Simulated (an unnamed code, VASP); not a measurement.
## AlN: VASP beside the unnamed code

One calculation is typed for both programs; each brings its own data sets. How far apart do they land? The cell is taken from a series of runs on this material, whose earlier steps may have relaxed, scaled, displaced or heated it; both programs get it as it stands.

Calculated with the unnamed code; plane waves, with VASP 6.6.1 beside it; B3LYP.

## (1) The starting structure

The structure is hexagonal, space group P6_3mc (No. 186). Conventional cell: a = 3.110 Å, b = 3.110 Å, c = 4.980 Å, α = 90.00°, β = 90.00°, γ = 120.00°. Nearest to Al lie 4 N at 1.89 to 1.90 Å. Nearest to N lie 4 Al at 1.89 to 1.90 Å. Farther neighbours and most contacts between anions are not listed.

## (2) VASP: single point, B3LYP

With cell and atoms fixed, the geometry can't cause a difference; cores, projectors, grids and the points listed under the comparison can.

Lines of VASP's logs that name or quote its potential files are left out.

The run reads the wave functions of an earlier VASP run, which isn't shown here.

Input file INCAR:

```
SYSTEM = AlN
PREC = Accurate
ENCUT = 520
EDIFF = 1E-06
NELM = 100
ISMEAR = 0
SIGMA = 0.02
LREAL = .FALSE.
ALGO = Normal
LHFCALC = .TRUE.
AEXX = 0.2
GGA = B3
AGGAX = 0.72
AGGAC = 0.81
ALDAC = 0.19
LASPH = .TRUE.
NBANDS = 14
PRECFOCK = Fast
LORBIT = 11
LWAVE = .FALSE.
LCHARG = .FALSE.
KPAR = 8
ISIF = 2
```

Input file POSCAR:

```
AlN
1.0
    3.1100000000      0.0000000000      0.0000000000
   -1.5550000000      2.6933390058      0.0000000000
    0.0000000000      0.0000000000      4.9800000000
Al N
2 2
Direct
    0.6666666667      0.3333333333      0.0000121705
    0.3333333333      0.6666666667      0.5000121705
    0.6666666667      0.3333333333      0.3819878295
    0.3333333333      0.6666666667      0.8819878295
```

Input file KPOINTS:

```
Automatic mesh
0
Gamma
6 6 4
0 0 0
```

Potentials, in the order of the species: Al and N (PBE family, release 64).

Run with:

```console
> mpirun -np 8 vasp_std
```

Numbers of over 12 decimals in the logs are rounded to 6 here.

The log of the run:

```text
[banner, memory and clock lines left out]
running    8 mpi-ranks, on    1 nodes
 distrk:  each k-point on    1 cores,    8 groups
 distr:  one band on    1 cores,    1 groups

 POSCAR found type information on POSCAR AlN
 POSCAR found :  2 types and       4 ions
|                                                                             |
|           W    W    AA    RRRRR   N    N  II  N    N   GGGG   !!!           |
|           W    W   A  A   R    R  NN   N  II  NN   N  G    G  !!!           |
|           W    W  A    A  R    R  N N  N  II  N N  N  G       !!!           |
|           W WW W  AAAAAA  RRRRR   N  N N  II  N  N N  G  GGG   !            |
|           WW  WW  A    A  R   R   N   NN  II  N   NN  G    G                |
|           W    W  A    A  R    R  N    N  II  N    N   GGGG   !!!           |
|                                                                             |
|     For optimal performance we recommend to set                             |
|       NCORE = 2 up to number-of-cores-per-socket                            |
|     NCORE specifies how many cores store one orbital (NPAR=cpu/NCORE).      |
|     This setting can greatly improve the performance of VASP for DFT.       |
|     The default, NCORE=1 might be grossly inefficient on modern             |
|     multi-core architectures or massively parallel machines. Do your        |
|     Unfortunately you need to use the default for GW and RPA                |
|     calculations (for HF NCORE is supported but not extensively tested      |
|     yet).                                                                   |
|                                                                             |

|                                                                             |
|               ----> ADVICE to this user running VASP <----                  |
|                                                                             |
|     You enforced a specific xc type in the INCAR file but a different       |
|     [... a line on the potential file left out ...]
|     I HOPE YOU KNOW WHAT YOU ARE DOING!                                     |
|                                                                             |

 LDA part: xc-table for (Slater(with rela. corr.)+VWN3), standard interpolation
 found WAVECAR, reading the header
 POSCAR, INCAR and KPOINTS ok, starting setup
 FFT: planning ... GRIDC
 FFT: planning ... GRID_SOFT
 FFT: planning ... GRID
 reading WAVECAR
 the WAVECAR file was read successfully
 initial charge from wavefunction
 entering main loop
       N       E                     dE             d eps       ncg     rms          rms(c)
DAV:   1    -0.338448937976E+02   -0.33845E+02   -0.35979E-01   752   0.508E+00    0.551E+00
DAV:   2    -0.338255153498E+02    0.19378E-01   -0.53028E-02   720   0.231E+00    0.386E+00
DAV:   3    -0.338223811955E+02    0.31342E-02   -0.25470E-02   720   0.117E+00    0.279E+00
DAV:   4    -0.338234186447E+02   -0.10374E-02   -0.13040E-03   746   0.283E-01    0.184E+00
DAV:   5    -0.338233248234E+02    0.93821E-04   -0.22698E-04   714   0.123E-01    0.118E+00
DAV:   6    -0.338233405353E+02   -0.15712E-04   -0.84569E-05   750   0.741E-02    0.741E-01
DAV:   7    -0.338233483652E+02   -0.78299E-05   -0.64104E-06   714   0.226E-02    0.461E-01
DAV:   8    -0.338233512014E+02   -0.28362E-05   -0.29702E-06   666   0.135E-02    0.289E-01
DAV:   9    -0.338233528343E+02   -0.16329E-05   -0.90858E-07   408   0.811E-03    0.177E-01
DAV:  10    -0.338233535555E+02   -0.72127E-06   -0.47222E-07   384   0.606E-03
   1 F= -.33823354E+02 E0= -.33823354E+02  d E =-.209759E-26
```

OUTCAR, selected parts (step 2):

```text
ion  position               nearest neighbor table
   1  0.667  0.333  0.000-   4 1.89   4 1.89   4 1.89   3 1.90   2 3.07   2 3.07   2 3.07   2 3.07
                             2 3.07   2 3.07
   2  0.333  0.667  0.500-   3 1.89   3 1.89   3 1.89   4 1.90   1 3.07   1 3.07   1 3.07   1 3.07
                             1 3.07   1 3.07
   3  0.667  0.333  0.382-   2 1.89   2 1.89   2 1.89   1 1.90
   4  0.333  0.667  0.882-   1 1.89   1 1.89   1 1.89   2 1.90

  LATTYP: Found a hexagonal cell.
 ALAT       =     3.1100000000
 C/A-ratio  =     1.6012861736

 Subroutine GETGRP returns: Found 12 space group operations
 (whereof  6 operations were pure point group operations)

The static configuration has the point symmetry C_3v.
 The point group associated with its full space group is C_6v.

 Found     21 irreducible k-points:

   k-points           NKPTS =     21   k-points in BZ     NKDIM =    144   number of bands    NBANDS=     14

   dimension x,y,z NGX =    24 NGY =   24 NGZ =   40
   dimension x,y,z NGXF=    48 NGYF=   48 NGZF=   80

   ENCUT  =  520.0 eV  38.22 Ry    6.18 a.u.   5.78  5.78  9.26*2*pi/ulx,y,z

   NELECT =      16.0000    total number of electrons

 k-points in reciprocal lattice and weights: Automatic mesh
   0.00000000  0.00000000  0.00000000       0.007
   0.16666667 -0.00000000  0.00000000       0.042
   0.33333333 -0.00000000  0.00000000       0.042
   0.50000000 -0.00000000  0.00000000       0.021
   0.16666667  0.16666667  0.00000000       0.042
   0.33333333  0.16666667  0.00000000       0.083
   0.33333333  0.33333333  0.00000000       0.014
   0.00000000  0.00000000  0.25000000       0.014
   0.16666667 -0.00000000  0.25000000       0.083
[...]
0.33333333  0.16666667  0.50000000       0.083
   0.33333333  0.33333333  0.50000000       0.014

  exchange ACFDT corr.  =         0.00000000  see jH, gK, PRB 81, 115126

 average (electrostatic) potential at core
       1 -68.2269       2 -68.2269       3 -55.3293       4 -55.3293

 E-fermi :   5.4674

 k-point     1 :       0.0000    0.0000    0.0000
  band No.  band energies     occupation
    ...
      4       4.3802      2.00000
      5       4.3802      2.00000
      6       5.0859      2.00000
      7       5.0859      2.00000
      8       5.3233      2.00000
      9      11.5022      0.00000
     10      13.9548      0.00000
     11      18.2725      0.00000
     12      18.5124      0.00000
     13      18.5124      0.00000
    ...

 k-point     2 :       0.1667   -0.0000    0.0000
  band No.  band energies     occupation
    ...
      4       2.9188      2.00000
      5       3.7733      2.00000
      6       3.9674      2.00000
      7       4.9946      2.00000
      8       5.1360      2.00000
      9      12.7839      0.00000
     10      15.0491      0.00000
     11      16.6901      0.00000
     12      17.1923      0.00000
     13      19.4903      0.00000
    ...

 k-point     3 :       0.3333   -0.0000    0.0000
  band No.  band energies     occupation
    ...
      4       0.6861      2.00000
      5       1.8144      2.00000
      6       3.3394      2.00000
      7       4.4070      2.00000
      8       4.7130      2.00000
      9      13.5454      0.00000
     10      14.0564      0.00000
     11      15.3435      0.00000
     12      17.8237      0.00000
     13      18.7807      0.00000
    ...

  Total        0.5705552      0.5705552      0.6874923      0.0000000      0.0000000      0.0000000
  in kB       21.9142929     21.9142929     26.4057007      0.0000000      0.0000000      0.0000000
  external PRESSURE =      23.4114288 kB  Pullay stress =       0.0000000 kB

  energy-cutoff  :      520.00
  volume of cell :       41.71
      direct lattice vectors                 reciprocal lattice vectors
     3.110000000  0.000000000  0.000000000     0.321543408  0.185643173  0.000000000
    -1.555000000  2.693339006  0.000000000     0.000000000  0.371286347  0.000000000
     0.000000000  0.000000000  4.980000000     0.000000000  0.000000000  0.200803213

 POSITION                                       TOTAL-FORCE (eV/Angst)
 -----------------------------------------------------------------------------------
      1.55500      0.89778      0.00006        -0.000000      0.000000      0.024892
     -0.00000      1.79556      2.49006         0.000000     -0.000000      0.024892
      1.55500      0.89778      1.90230        -0.000000     -0.000000     -0.024892
     -0.00000      1.79556      4.39230         0.000000     -0.000000     -0.024892
 -----------------------------------------------------------------------------------
    total drift:                                0.000000     -0.000000      0.000453

  FREE ENERGIE OF THE ION-ELECTRON SYSTEM (eV)
  ---------------------------------------------------
  free  energy   TOTEN  =       -33.8233535555 eV

  energy  without entropy=      -33.8233535555  energy(sigma->0) =      -33.82335356

 total charge
# of ion       s       p       d       tot
------------------------------------------
    1        0.402   0.450   0.000   0.852
    2        0.402   0.450   0.000   0.852
    3        1.219   2.683   0.000   3.902
    4        1.219   2.683   0.000   3.902
--------------------------------------------------
tot          3.241   6.267   0.000   9.508

[... 3 further parts left out ...]
```

The run ends at a pressure of 2.34 GPa, with forces up to 0.025 eV/Å.

## (3) the unnamed code: single point, B3LYP

The unnamed code runs on its default PAW (the set named soft_2) files.

The same cell, functional (in two slightly different forms), mesh and smearing now go to the unnamed code, which takes its cutoff from its data sets.

Input file input.yaml:

```yaml
crystal:
  lattice:
    - [3.11, 0.0, 0.0]
    - [-1.555, 2.6933390058, 0.0]
    - [0.0, 0.0, 4.98]
  atoms:
    - { symbol: Al, position: [0.6666666667, 0.3333333333, 1.21705e-05] }
    - { symbol: Al, position: [0.3333333333, 0.6666666667, 0.5000121705] }
    - { symbol: "N", position: [0.6666666667, 0.3333333333, 0.3819878295] }
    - { symbol: "N", position: [0.3333333333, 0.6666666667, 0.8819878295] }
kpoints:
  mp_grid: { grid: [6, 6, 4] }
  band_path:
    path:
      - [0.0, 0.0, 0.0]
      - [0.5, 0.0, 0.0]
      - [0.33333333, 0.33333333, 0.0]
      - [0.0, 0.0, 0.5]
      - [0.5, 0.0, 0.5]
      - [0.33333333, 0.33333333, 0.5]
    npoints: 1
hamiltonian:
  xc: b3lyp
scf:
  occupations: { method: gaussian, width: 0.02 }
  n_extra_bands: 6
output:
  eigenvalues: true
  populations: true
  write_density: true
  write_potential: true
  elf: true
  volumetric_format: npy
```

Run with:

```console
> dft run input.yaml --threads 4 --pin off --max-ram 16384MiB --backend cpu --events-out ev --progress --plain --runs-dir out
```

The log of the run:

```text
scf.n_extra_bands = 6 over 8 filled bands (N_el = 16.0): the run solves 14 bands
Engine: dft, aarch64-unknown-linux-gnu
Pseudopotentials: kind: paw
Pseudopotential: Al, paw, valence charge 3, recommended cutoff 420 eV (normal), Al.paw
Pseudopotential: N, paw, valence charge 5, recommended cutoff 420 eV (normal), N.paw
Functional definition: B3LYP
  parameter a0 = 0.2
  parameter ax = 0.72
  parameter ac = 0.81
  exchange = (1 - a0 - ax)*slater_x + ax*b88_x + a0*exact_x
  correlation = (1 - ac)*vwn_rpa_c + ac*lyp_c
Crystal: 4 atoms, lattice volume = 41.714 Å³
Basis set: ecut = 420 eV, 809 PW (Γ), exchange–correlation on 48×48×72 points (8 copies of the dense FFT grid, shifted against one another)
Bands: 14, of which v1, the nominal top of the filled ones, is band 8 counted from 1 (7 counted from 0)
Symmetry: 12 space group operations
Space group: P63mc (ITA 186), of the structure as read, at distance tolerance 3.5e-5 Å
k-points: 21 of 144 (time reversal used)
Non-local potential: Al, projectors of the file, l = 0: 2, l = 1: 2, l = 2: 1
Non-local potential: N, projectors of the file, l = 0: 2, l = 1: 2, l = 2: 1
PAW form: soft (Blöchl's): semilocal exchange-correlation on the pseudo side does not see the compensation charge
PAW frozen core: Al, regenerated for the run's functional, and the local potential with it (the file was generated under x = pbe(κ = 0.804, μ = 0.219515), c = pbe(β = 0.066725))
PAW frozen core: N, regenerated for the run's functional, and the local potential with it (the file was generated under x = pbe(κ = 0.804, μ = 0.219515), c = pbe(β = 0.066725))
PAW one-centre angular grid: Al, 110 points (default); XC on 64 Gauss nodes
PAW one-centre angular grid: N, 110 points (default); XC on 64 Gauss nodes
Initial density: superposition of atomic densities (neutral atoms: chi_scale 0, normalization atom), corrected by the library's trained network
Initial wavefunctions: pseudopotential atomic-orbital guess
Functional: x = 0.1 slater + 0.9 b88, c = 0.19 vwn_rpa + 0.81 lyp, warm-up for x = 0.08 slater + 0.72 b88 + 0.2 exact, c = 0.19 vwn_rpa + 0.81 lyp
SCF iter   1: F=—  HF=-1857.939075 eV  |F-HF|=—  |Δ(HF+E_count)|=         —  Δρ=1.82e-2  dr2=1.24e-1  ethr=1.77e-3  ⟨swp⟩=8.8  Hψ=1606  notcnv=0
preconditioner: auto → none  [insulator: Δε(μ)=4.605 eV  Ē_g=14.580 eV  σ=0.020 eV  W_gap=1.00  n_scr=2 (ndim 8)  ℏωp=23.0 eV  f_vac=0.000  D(μ)=0.00/eV (n_scr^D=0)]
iter 2 solved again at ethr=3.46e-5 eV; its pass at ethr=7.78e-4 eV (dr2=5.53e-3 eV) is discarded
SCF iter   2: F=—  HF=-1857.903683 eV  |F-HF|=—  |Δ(HF+E_count)|=   3.54e-2  Δρ=3.13e-3  dr2=4.49e-3  ethr=3.46e-5  ⟨swp⟩=4.8  Hψ=1472  notcnv=0  defer=8
eigensolver tolerance schedule: the retry pair's looser diagonalisation over-reported the residual by 0.23 of it (diagonalisation noise at 0.25 of the residual, at the tolerance the schedule requests for it); recorded, not acted on — ethr = c·dr2/N_el stays at c = 1.0e-1
SCF iter   3: F=-1857.902612 eV  HF=-1857.902585 eV  |F-HF|=2.69e-5  |Δ(HF+E_count)|=   1.10e-3  Δρ=4.78e-4  dr2=7.71e-5  ethr=2.81e-5  ⟨swp⟩=3.1  Hψ=681  notcnv=0  defer=2
SCF 1 stopped early in 3 iterations: F = -1857.902612 eV  dr2 = 7.71e-5
  greatest PAW one-centre occupation: 0.786 electrons in one spin orbital (limit 2), on the N atom at site 3 (counted from 0), in its partial waves of l = 0
Initial density: handed on by an earlier stage of this run
Initial wavefunctions: those handed on with the density
Functional: x = 0.08 slater + 0.72 b88 + 0.2 exact, c = 0.19 vwn_rpa + 0.81 lyp
Frozen-core exchange: fock
SCF iter   1: F=—  HF=-1859.927618 eV  |F-HF|=—  |Δ(HF+E_count)|=         —  Δρ=5.21e-3  dr2=6.25e-3  ethr=4.82e-6  ⟨swp⟩=7.6  Hψ=1465  notcnv=0
preconditioner: auto → none  [insulator: Δε(μ)=6.157 eV  Ē_g=16.795 eV  σ=0.020 eV  W_gap=1.00  n_scr=2 (ndim 8)  ℏωp=23.0 eV  f_vac=0.000  D(μ)=0.00/eV (n_scr^D=0)]
SCF iter   2: F=—  HF=-1859.925751 eV  |F-HF|=—  |Δ(HF+E_count)|=   1.87e-3  Δρ=2.52e-3  dr2=1.56e-3  ethr=4.82e-6  ⟨swp⟩=3.0  Hψ=646  notcnv=0
SCF iter   3: F=—  HF=-1859.929101 eV  |F-HF|=—  |Δ(HF+E_count)|=   3.35e-3  Δρ=8.63e-4  dr2=2.03e-4  ethr=4.82e-6  ⟨swp⟩=3.5  Hψ=727  notcnv=0  defer=3
SCF iter   4: F=—  HF=-1859.929047 eV  |F-HF|=—  |Δ(HF+E_count)|=   5.49e-5  Δρ=1.70e-4  dr2=1.24e-5  ethr=1.12e-6  ⟨swp⟩=2.2  Hψ=494  notcnv=0
SCF iter   5: F=-1859.929076 eV  HF=-1859.929077 eV  |F-HF|=7.64e-7  |Δ(HF+E_count)|=   3.03e-5  Δρ=4.86e-5  dr2=1.26e-6  ethr=4.92e-8  ⟨swp⟩=4.0  Hψ=682  notcnv=0
SCF 2 stopped early in 5 iterations: F = -1859.929076 eV  dr2 = 1.26e-6
hybrid outer 1: dexx = +3.972e-3 eV, tail = 5.49e-6 eV
Frozen-core exchange: fock
SCF iter   1: F=—  HF=-1859.929088 eV  |F-HF|=—  |Δ(HF+E_count)|=         —  Δρ=1.94e-5  dr2=4.84e-8  ethr=1.72e-7  ⟨swp⟩=6.2  Hψ=870  notcnv=0
preconditioner: auto → none  [insulator: Δε(μ)=6.185 eV  Ē_g=16.790 eV  σ=0.020 eV  W_gap=1.00  n_scr=2 (ndim 8)  ℏωp=23.0 eV  f_vac=0.000  D(μ)=0.00/eV (n_scr^D=0)]
iter 2 solved again at ethr=2.23e-11 eV; its pass at ethr=2.68e-10 eV (dr2=3.56e-9 eV) is discarded
SCF iter   2: F=-1859.929088 eV  HF=-1859.929088 eV  |F-HF|=2.62e-9  |Δ(HF+E_count)|=   2.42e-8  Δρ=4.34e-6  dr2=8.37e-9  ethr=2.23e-11  ⟨swp⟩=2.8  Hψ=1252  notcnv=0  defer=5
SCF 3 converged in 2 iterations: F = -1859.929088 eV  dr2 = 8.37e-9
hybrid outer 2: dexx = +5.115e-8 eV, tail = 1.99e-8 eV, Δε = 1.38e-3 eV (about 1.05e-4 eV left of the loop's levels)
NSCF: frozen V_eff on 6 k-points
hybrid SCF converged: 2 outer / 7 inner (+3 warm-up), last move |dexx| = 5.11e-8 eV, tail = 1.99e-8 eV
Stability not checked: this state was not tested for a lower state beside it, because the functional holds exact exchange (a hybrid, or Hartree-Fock), whose exchange loop this test does not read (fock_operator; see scf.lower_state_search)
Free energy (F): -1859.929088 eV
Frozen-core exchange: fock
Harris-Foulkes:  -1859.929088 eV  (|F-HF|=2.62e-9)
Internal energy: -1859.929088 eV  (E = F + TS)
E sigma→0 (E₀):  -1859.929088 eV
Fermi energy:    9.396003 eV
--- Per-component energies (eV) ---
  E_band       = 11.165333
  E_kinetic    = 322.082934
  E_local      = -454.338240  (includes V_loc(G=0)·N_el)
  E_nonlocal   = 111.550394
  E_hartree    = 159.451301
  E_xc         = -167.003654
  E_vxc        = -175.966030  (∫ρ·V_xc dr)
  E_exx        = -34.154000  (= α·E_x^exact, valence–valence)
  E_paw        = -1205.367674  (= ΣΔE_a)
  E_vpaw       = -42.757978  (= ΣTr[D̂ρ^β])
  E_aug_tail   = 0.000191  (compensation charges beyond the density's cutoff)
  E_ewald      = -592.091800
  E_core_change = -0.058539  (= ΣΔE_core)
  E_smearing   = -0.000000  (= −TS)
  E_closure    = 0.000000  (closes the sum)
  Σ components = -1859.929088   (vs F -1859.929088, Δ=0.00e0)
--- Band table (eV; the first three rows and the last of 21) ---
  k-point 0: bands = [... 4 lower, 5.3712, 6.0665, 6.0665, 6.3036, 12.4885, 14.9499, 19.2576, 19.5005, ... 2 higher]
  k-point 1: bands = [... 4 lower, 5.4672, 5.4672, 5.9583, 5.9583, 13.4505, 15.0900, 18.8599, 19.4650, ... 2 higher]
  k-point 2: bands = [... 4 lower, 5.7067, 5.7067, 5.7067, 5.7067, 14.8064, 14.8064, 18.7946, 18.7946, ... 2 higher]
  k-point 20: bands = [... 4 lower, 2.2886, 2.2886, 5.4517, 5.4517, 15.7968, 15.7968, 16.1590, 16.1590, ... 2 higher]
--- Löwdin populations: 4 sites ---
  site symbol       q [e]
     0     Al      1.8430
     1     Al      1.8430
     2      N      6.0905
     3      N      6.0905
  spilling = 0.008317 (of n_electrons = 16.000000)
```

The job ended after 13 s (4 threads of Arm Neoverse V1, shared host; peak memory 0.87 GiB).

## (4) Comparison

Known differences besides the potentials themselves: exact exchange at q = 0 is treated differently, which shows on coarse meshes; VASP keeps PBE cores, the unnamed code makes them for the functional; the cutoff is 420 eV in the unnamed code and 520 eV in VASP; VASP's log shows a relativistic correction to its local exchange, the unnamed code's none; VASP takes a coarser grid for exact exchange (PRECFOCK = Fast). Total energies have different zeros and are not compared.

The two programs side by side:

```
              quantity  unnamed  VASP  difference
gap on the k mesh (eV)   6.185  6.179      +0.006
```

A gap on the mesh is an upper bound, since the band edges may lie between its points.

## (5) Results

```json
{
 "difference in gap on the k mesh (single point, B3LYP)": "0.0060 eV"
}
```

What this shows: The difference in gap on the k mesh is 0.0060 eV (single point, B3LYP), within the 0.08 eV picked in this series as the mark of a large difference. How closely two codes agree says nothing of how well the functional describes the real material.

[Lines on the potential files, build, host, timing and source positions are cut from VASP's logs without a mark.]

[Logs are printed without paths, hosts, clocks, repeated set-up lines and the standing remarks that a program may print on its own settings, such as how far it seeks lower states.]

[Hosts, paths, dates, database ids (printed as entryN), source tags and the programs' standing remarks are cut or masked in the printed files.]

[VASP runs that did not converge can be left out without a line of their own.]
